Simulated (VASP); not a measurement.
**Bi2Te3 (Tellurobismuthite): molecular dynamics**

Wanted: temperature and structure of Bi2Te3 (Tellurobismuthite) along a short trajectory. The start is a cell from a database of measured crystal structures.

Program: VASP 6.6.1. Level of theory: PBE; plane waves and PAW (Bi, Te), in the first sound run; inputs show where later runs differ. Results are calculated unless marked as measured.

### Step 1. Set-up

The structure is trigonal, space group R-3m (No. 166). Conventional cell: a = 4.386 Å, b = 4.386 Å, c = 30.497 Å, α = 90.00°, β = 90.00°, γ = 120.00°. Bi has 6 Te at 3.07 to 3.25 Å nearest. Nearest to Te lie 3 Bi at 3.07 Å. Nearest to Te lie 6 Bi at 3.25 Å. Farther neighbours and most contacts between anions are not listed.

As a file:

```cif
data_structure
_symmetry_space_group_name_H-M 'P 1'
_symmetry_Int_Tables_number 1
_cell_length_a 10.4763
_cell_length_b 10.4763
_cell_length_c 10.4763
_cell_angle_alpha 24.166
_cell_angle_beta 24.166
_cell_angle_gamma 24.166
_cell_volume 169.36
loop_
_atom_site_label
_atom_site_type_symbol
_atom_site_fract_x
_atom_site_fract_y
_atom_site_fract_z
_atom_site_occupancy
Bi1 Bi 0.60000 0.60000 0.60000 1
Bi2 Bi 0.40000 0.40000 0.40000 1
Te3 Te 0.79050 0.79050 0.79050 1
Te4 Te 0.20950 0.20950 0.20950 1
Te5 Te 0.00000 0.00000 0.00000 1
```

### Step 2. Relax the host

The later steps need the crystal at this functional's own lattice; a raised cutoff keeps the stress reliable while the cell changes.

INCAR reads:

```
SYSTEM = Bi2Te3
PREC = Accurate
ENCUT = 350
EDIFF = 1E-06
NELM = 120
ISMEAR = 0
SIGMA = 0.1
LREAL = .FALSE.
ALGO = Normal
GGA = PE
NBANDS = 20
LORBIT = 11
LWAVE = .FALSE.
LCHARG = .FALSE.
KPAR = 4
LASPH = .TRUE.
IBRION = 2
NSW = 40
ISIF = 3
EDIFFG = -0.02
POTIM = 0.4
```

POSCAR reads:

```
Bi2Te3
1.0
    2.1930000000      1.2661291403     10.1656666667
   -2.1930000000      1.2661291403     10.1656666667
    0.0000000000     -2.5322582807     10.1656666667
Bi Te
2 3
Direct
    0.6000000000      0.6000000000      0.6000000000
    0.4000000000      0.4000000000      0.4000000000
    0.7905000000      0.7905000000      0.7905000000
    0.2095000000      0.2095000000      0.2095000000
    0.0000000000      0.0000000000      0.0000000000
```

KPOINTS reads:

```
Automatic mesh
0
Gamma
5 5 5
0 0 0
```

PAW data sets: Bi and Te (PBE family, release 64).

Run with:

```sh
$ mpirun -np 4 vasp_std
```

Output:

```text
[banner, memory and clock lines left out]
running    4 mpi-ranks, on    1 nodes
 distrk:  each k-point on    1 cores,    4 groups
 distr:  one band on    1 cores,    1 groups

 POSCAR found type information on POSCAR BiTe
 POSCAR found :  2 types and       5 ions
 LDA part: xc-table for (Slater+PW92), standard interpolation
 POSCAR, INCAR and KPOINTS ok, starting setup
 FFT: planning ... GRIDC
 FFT: planning ... GRID_SOFT
 FFT: planning ... GRID
 WAVECAR not read
 entering main loop
       N       E                     dE             d eps       ncg     rms          rms(c)
DAV:   1     0.986962684957E+02    0.98696E+02   -0.78913E+03   760   0.796E+02
DAV:   2    -0.107857743699E+02   -0.10948E+03   -0.10636E+03  1032   0.141E+02
DAV:   3    -0.183703245992E+02   -0.75846E+01   -0.75071E+01   920   0.407E+01
DAV:   4    -0.185864362202E+02   -0.21611E+00   -0.21575E+00  1068   0.754E+00
DAV:   5    -0.185884947260E+02   -0.20585E-02   -0.20583E-02   924   0.762E-01    0.850E+00
DAV:   6    -0.183124962561E+02    0.27600E+00   -0.67019E-01   828   0.363E+00    0.592E+00
DAV:   7    -0.183182387762E+02   -0.57425E-02   -0.25315E-01   852   0.255E+00    0.136E+00
DAV:   8    -0.183199617487E+02   -0.17230E-02   -0.37291E-02   840   0.103E+00    0.697E-01
DAV:   9    -0.183192583584E+02    0.70339E-03   -0.32897E-03   884   0.340E-01    0.413E-01
DAV:  10    -0.183194918961E+02   -0.23354E-03   -0.17474E-03   860   0.186E-01    0.101E-01
DAV:  11    -0.183194988805E+02   -0.69844E-05   -0.12472E-04   980   0.563E-02    0.611E-02
DAV:  12    -0.183195038445E+02   -0.49639E-05   -0.16438E-05   944   0.217E-02    0.225E-02
DAV:  13    -0.183195059112E+02   -0.20667E-05   -0.35283E-06   824   0.103E-02    0.530E-03
DAV:  14    -0.183195062920E+02   -0.38077E-06   -0.43279E-07   424   0.366E-03
   1 F= -.18319506E+02 E0= -.18319444E+02  d E =-.183195E+02
 curvature:   0.00 expect dE= 0.000E+00 dE for cont linesearch  0.000E+00
 trial: gam= 0.00000 g(F)=  0.468E-04 g(S)=  0.914E-01 ort = 0.000E+00 (trialstep = 0.100E+01)
 search vector abs. value=  0.915E-01
 bond charge predicted
       N       E                     dE             d eps       ncg     rms          rms(c)
DAV:   1    -0.184717037223E+02   -0.15220E+00   -0.27675E+00   788   0.659E+00    0.197E+00
DAV:   2    -0.183876611966E+02    0.84043E-01   -0.20048E-01   824   0.208E+00    0.982E-01
DAV:   3    -0.183641844284E+02    0.23477E-01   -0.35361E-02   804   0.855E-01    0.370E-01
DAV:   4    -0.183544374265E+02    0.97470E-02   -0.12727E-02   812   0.455E-01    0.415E-01
DAV:   5    -0.183534795064E+02    0.95792E-03   -0.21390E-03  1028   0.187E-01    0.319E-01
DAV:   6    -0.183533209231E+02    0.15858E-03   -0.41814E-04   884   0.856E-02    0.157E-01
DAV:   7    -0.183533100648E+02    0.10858E-04   -0.15087E-04  1016   0.489E-02    0.544E-02
DAV:   8    -0.183533122431E+02   -0.21783E-05   -0.81860E-06   892   0.141E-02    0.258E-02
DAV:   9    -0.183533129028E+02   -0.65971E-06   -0.13162E-06   452   0.545E-03
   2 F= -.18353313E+02 E0= -.18353267E+02  d E =-.338066E-01
[... from here on, the cycles between the ionic steps are left out ...]
   3 F= -.18355357E+02 E0= -.18355309E+02  d E =-.358507E-01
   4 F= -.18359647E+02 E0= -.18359592E+02  d E =-.428996E-02
   5 F= -.18364054E+02 E0= -.18363979E+02  d E =-.869747E-02
   6 F= -.18366263E+02 E0= -.18366195E+02  d E =-.220853E-02
   7 F= -.18371670E+02 E0= -.18371622E+02  d E =-.761585E-02
   8 F= -.18377622E+02 E0= -.18377601E+02  d E =-.135675E-01
   9 F= -.18379691E+02 E0= -.18379675E+02  d E =-.206894E-02
  10 F= -.18380118E+02 E0= -.18380105E+02  d E =-.249601E-02
  11 F= -.18381074E+02 E0= -.18381065E+02  d E =-.956358E-03
  12 F= -.18382371E+02 E0= -.18382367E+02  d E =-.225342E-02
  13 F= -.18382347E+02 E0= -.18382346E+02  d E =-.222864E-02
  14 F= -.18382791E+02 E0= -.18382790E+02  d E =-.267334E-02
  15 F= -.18383092E+02 E0= -.18383091E+02  d E =-.300652E-03
  16 F= -.18383365E+02 E0= -.18383364E+02  d E =-.574134E-03
  17 F= -.18383689E+02 E0= -.18383688E+02  d E =-.324030E-03
  18 F= -.18383855E+02 E0= -.18383854E+02  d E =-.489840E-03
 curvature:  -2.50 expect dE=-0.156E-03 dE for cont linesearch -0.120E-07
 trial: gam= 0.25158 g(F)=  0.465E-04 g(S)=  0.159E-04 ort = 0.136E-05 (trialstep = 0.192E+01)
 search vector abs. value=  0.873E-04
 bond charge predicted
       N       E                     dE             d eps       ncg     rms          rms(c)
DAV:   1    -0.183839460198E+02   -0.91208E-04   -0.39865E-03   776   0.299E-01    0.321E-02
DAV:   2    -0.183839523930E+02   -0.63731E-05   -0.29620E-04   876   0.796E-02    0.249E-02
DAV:   3    -0.183839488485E+02    0.35445E-05   -0.12884E-05   872   0.179E-02    0.185E-02
DAV:   4    -0.183839467941E+02    0.20544E-05   -0.21745E-06   460   0.666E-03    0.958E-03
DAV:   5    -0.183839464226E+02    0.37149E-06   -0.52483E-06   804   0.909E-03
  19 F= -.18383946E+02 E0= -.18383945E+02  d E =-.912067E-04
 trial-energy change:   -0.000091  1 .order   -0.000088   -0.000120   -0.000057
 step:   3.6293(harm=  3.6293)  dis= 0.00364  next Energy=   -18.383969 (dE=-0.114E-03)
 reached required accuracy - stopping structural energy minimisation
```

It took 14 min on 4 MPI ranks of AMD EPYC 7R43, shared host; peak memory 2.3 GiB; 54 min of CPU time.

The logs omit lines about the potential files and the build; timing stands in the text.

Parts of OUTCAR (step 2):

```text
ion  position               nearest neighbor table
   1  0.600  0.600  0.600-   4 3.07   4 3.07   4 3.07   5 3.25   5 3.25   5 3.25
   2  0.400  0.400  0.400-   3 3.07   3 3.07   3 3.07   5 3.25   5 3.25   5 3.25
   3  0.791  0.791  0.791-   2 3.07   2 3.07   2 3.07   4 3.64   4 3.64   4 3.64
   4  0.209  0.209  0.209-   1 3.07   1 3.07   1 3.07   3 3.64   3 3.64   3 3.64
   5  0.000  0.000  0.000-   1 3.25   2 3.25   1 3.25   1 3.25   2 3.25   2 3.25

  LATTYP: Found a trigonal (rhomboedric) cell.
 ALAT       =    10.4763118882
 COS(alpha) =     0.9123624111

 Subroutine GETGRP returns: Found 12 space group operations
 (whereof 12 operations were pure point group operations)

The static configuration has the point symmetry D_3d.

 Found     19 irreducible k-points:

   k-points           NKPTS =     19   k-points in BZ     NKDIM =     19   number of bands    NBANDS=     20

   dimension x,y,z NGX =    64 NGY =   64 NGZ =   64
   dimension x,y,z NGXF=   128 NGYF=  128 NGZF=  128

   ENCUT  =  350.0 eV  25.72 Ry    5.07 a.u.  15.98 15.98 15.98*2*pi/ulx,y,z

   NELECT =      28.0000    total number of electrons

 k-points in reciprocal lattice and weights: Automatic mesh
   0.00000000  0.00000000  0.00000000       0.008
   0.20000000  0.00000000  0.00000000       0.048
   0.40000000  0.00000000  0.00000000       0.048
   0.20000000  0.20000000  0.00000000       0.048
   0.40000000  0.20000000 -0.00000000       0.096
  -0.40000000  0.20000000  0.00000000       0.096
  -0.20000000  0.20000000  0.00000000       0.048
   0.40000000  0.40000000  0.00000000       0.048
  -0.40000000  0.40000000  0.00000000       0.048
[...]
0.40000000  0.40000000  0.40000000       0.016
  -0.40000000  0.40000000  0.40000000       0.048

 average (electrostatic) potential at core
       1 -62.6221       2 -62.6221       3 -89.3005       4 -89.3005       5 -89.1314

 E-fermi :   4.9946

 k-point     1 :       0.0000    0.0000    0.0000
  band No.  band energies     occupation
    ...
     10       3.4251      2.00000
     11       3.4251      2.00000
     12       4.1176      2.00000
     13       4.1176      2.00000
     14       4.7560      1.99926
     15       5.2331      0.00074
     16       5.7881      0.00000
     17       5.7881      0.00000
     18       6.7874      0.00000
     19       6.9907      0.00000
    ...

 k-point     2 :       0.2000    0.0000    0.0000
  band No.  band energies     occupation
    ...
     10       3.0914      2.00000
     11       3.5178      2.00000
     12       3.9481      2.00000
     13       4.0582      2.00000
     14       4.4018      2.00000
     15       5.9961      0.00000
     16       6.3279      0.00000
     17       6.4757      0.00000
     18       7.1473      0.00000
     19       7.2403      0.00000
    ...

 k-point     3 :       0.4000    0.0000    0.0000
  band No.  band energies     occupation
    ...
     10       2.3359      2.00000
     11       2.4239      2.00000
     12       3.3095      2.00000
     13       4.0432      2.00000
     14       4.2543      2.00000
     15       5.7069      0.00000
     16       6.3578      0.00000
     17       7.1129      0.00000
     18       7.7100      0.00000
     19       8.2464      0.00000
    ...

  Total        0.0049337      0.0049337      0.0521076      0.0000000     -0.0000000      0.0000000
  in kB        0.0435605      0.0435605      0.4600648      0.0000000     -0.0000000      0.0000000
  external PRESSURE =       0.1823953 kB  Pullay stress =       0.0000000 kB

  energy-cutoff  :      350.00
  volume of cell :      181.47
      direct lattice vectors                 reciprocal lattice vectors
     2.222207731  1.282992231 10.607989923     0.225001467  0.129904658  0.031422855
    -2.222207731  1.282992231 10.607989923    -0.225001467  0.129904658  0.031422855
    -0.000000000 -2.565984463 10.607989923     0.000000000 -0.259809315  0.031422855

 POSITION                                       TOTAL-FORCE (eV/Angst)
 -----------------------------------------------------------------------------------
     -0.00000     -0.00000     19.16812        -0.000000     -0.000000      0.017285
     -0.00000     -0.00000     12.65585         0.000000      0.000000     -0.017285
     -0.00000     -0.00000     24.99024         0.000000      0.000000     -0.001375
     -0.00000     -0.00000      6.83373        -0.000000     -0.000000      0.001375
     -0.00000      2.56598     21.21598         0.000000      0.000000      0.000000
 -----------------------------------------------------------------------------------
    total drift:                               -0.000000     -0.000000     -0.000000

  FREE ENERGIE OF THE ION-ELECTRON SYSTEM (eV)
  ---------------------------------------------------
  free  energy   TOTEN  =       -18.3839464226 eV

  energy  without entropy=      -18.3839433685  energy(sigma->0) =      -18.38394490

 reached required accuracy - stopping structural energy minimisation

 total charge
# of ion       s       p       d       tot
------------------------------------------
    1        1.804   1.580   0.120   3.505
    2        1.804   1.580   0.120   3.505
    3        1.401   1.916   0.019   3.336
    4        1.401   1.916   0.019   3.336
    5        1.382   1.972   0.020   3.374
--------------------------------------------------
tot          7.793   8.963   0.299  17.056

[... 3 further parts left out ...]
```

CONTCAR:

```
Bi2Te3
   1.00000000000000
     2.2222077306678236    1.2829922314615980   10.6079899233708304
    -2.2222077306678236    1.2829922314615980   10.6079899233708304
    -0.0000000000000000   -2.5659844630289159   10.6079899233713792
  Bi              Te
     2     3
Direct
     0.6023170123143559    0.6023170123143559    0.6023170123143559
     0.3976829876856441    0.3976829876856441    0.3976829876856439
     0.7852646832312117    0.7852646832312117    0.7852646832312121
     0.2147353167687880    0.2147353167687880    0.2147353167687877
     1.0000000000000000    1.0000000000000000    0.0000000000000000
```

The gap is read on the k-mesh alone, so it is an upper bound where the band edges lie off the mesh. The data set Bi keeps the semicore shell frozen, which is cheaper and a little less accurate. The run keeps the 12 symmetry operations of its start, so it cannot find a distortion of lower symmetry.

The steps of the relaxation:

| step | energy less that of the first step (eV) | largest force (eV/Å) | pressure (GPa) | volume (Å³) |
| --- | --- | --- | --- | --- |
| 1 | 0.0000 | 0.0208 | 1.88 | 169.36 |
| 2 | -0.0338 | 0.2879 | -0.42 | 177.26 |
| 3 | -0.0359 | 0.2378 | -0.01 | 175.68 |
| 4 | -0.0401 | 0.1850 | 0.00 | 176.07 |
| 5 | -0.0445 | 0.1225 | 0.02 | 177.04 |
| 6 | -0.0468 | 0.1076 | -0.01 | 177.37 |
| 7 | -0.0522 | 0.0626 | -0.11 | 178.34 |
| 8 | -0.0581 | 0.0721 | -0.26 | 180.28 |
| 9 | -0.0602 | 0.0300 | -0.02 | 179.62 |
| 10 | -0.0606 | 0.0017 | 0.15 | 179.19 |
| 11 | -0.0616 | 0.0026 | 0.16 | 179.39 |
| 12 | -0.0629 | 0.0057 | 0.17 | 179.80 |
| 13 | -0.0628 | 0.0137 | 0.21 | 180.60 |
| 14 | -0.0633 | 0.0096 | 0.19 | 180.20 |
| 15 | -0.0636 | 0.0622 | -0.17 | 181.87 |
| 16 | -0.0639 | 0.0403 | -0.02 | 181.18 |
| 17 | -0.0642 | 0.0256 | -0.02 | 181.35 |
| 18 | -0.0643 | 0.0241 | -0.02 | 181.58 |
| 19 | -0.0644 | 0.0173 | 0.02 | 181.47 |

| conventional cell, symmetrised | before | after | change |
| --- | --- | --- | --- |
| a (Å) | 4.386 | 4.444 | +1.3 % |
| b (Å) | 4.386 | 4.444 | +1.3 % |
| c (Å) | 30.497 | 31.824 | +4.4 % |
| volume (Å³/atom) | 33.87 | 36.29 | +7.1 % |

The atoms that moved most (Å, as changes of fractional coordinates times the final cell):

| atom | dx | dy | dz | length |
| --- | --- | --- | --- | --- |
| Te4 | 0.000 | 0.000 | 0.167 | 0.167 |
| Te3 | 0.000 | 0.000 | -0.167 | 0.167 |
| Bi1 | 0.000 | 0.000 | 0.074 | 0.074 |
| Bi2 | 0.000 | 0.000 | -0.074 | 0.074 |

The relaxed structure:

```xyz
5
Lattice="2.2222 1.2830 10.6080 -2.2222 1.2830 10.6080 0.0000 -2.5660 10.6080" Properties=species:S:1:pos:R:3 pbc="T T T"
Bi    0.0000    0.0000   19.1681
Bi    0.0000    0.0000   12.6559
Te    0.0000    0.0000   24.9902
Te    0.0000    0.0000    6.8337
Te    0.0000    0.0000    0.0000
```

Numbers from this step:

| Item | Value |
| --- | --- |
| electronic cycles | 138 |
| electrons | 28 |
| free energy (TOTEN) | -18.38 eV |
| Fermi energy | 4.995 eV |
| labelled metallic, from the levels on this mesh | no |
| gap on the k-mesh | 0.4771 eV |
| least direct gap on the k-mesh | 0.4771 eV |

The run ended after 19 ionic steps, 0.064 eV below its first step, once forces and stress met EDIFFG = -0.02.

An edge changed by 4 % against the database cell. Without a dispersion term, weakly bound directions of a crystal swell by this much or more.

(Part 1 of 5 ends here.)

[Lines on the potential files, build, host, timing and source positions are cut from VASP's logs without a mark.]

[Logs are printed without paths, hosts, clocks, repeated set-up lines and the standing remarks that a program may print on its own settings, such as how far it seeks lower states.]

[Hosts, paths, dates, database ids (printed as entryN), source tags and the programs' standing remarks are cut or masked in the printed files.]

[Runs that stopped without an error message from VASP are left out.]
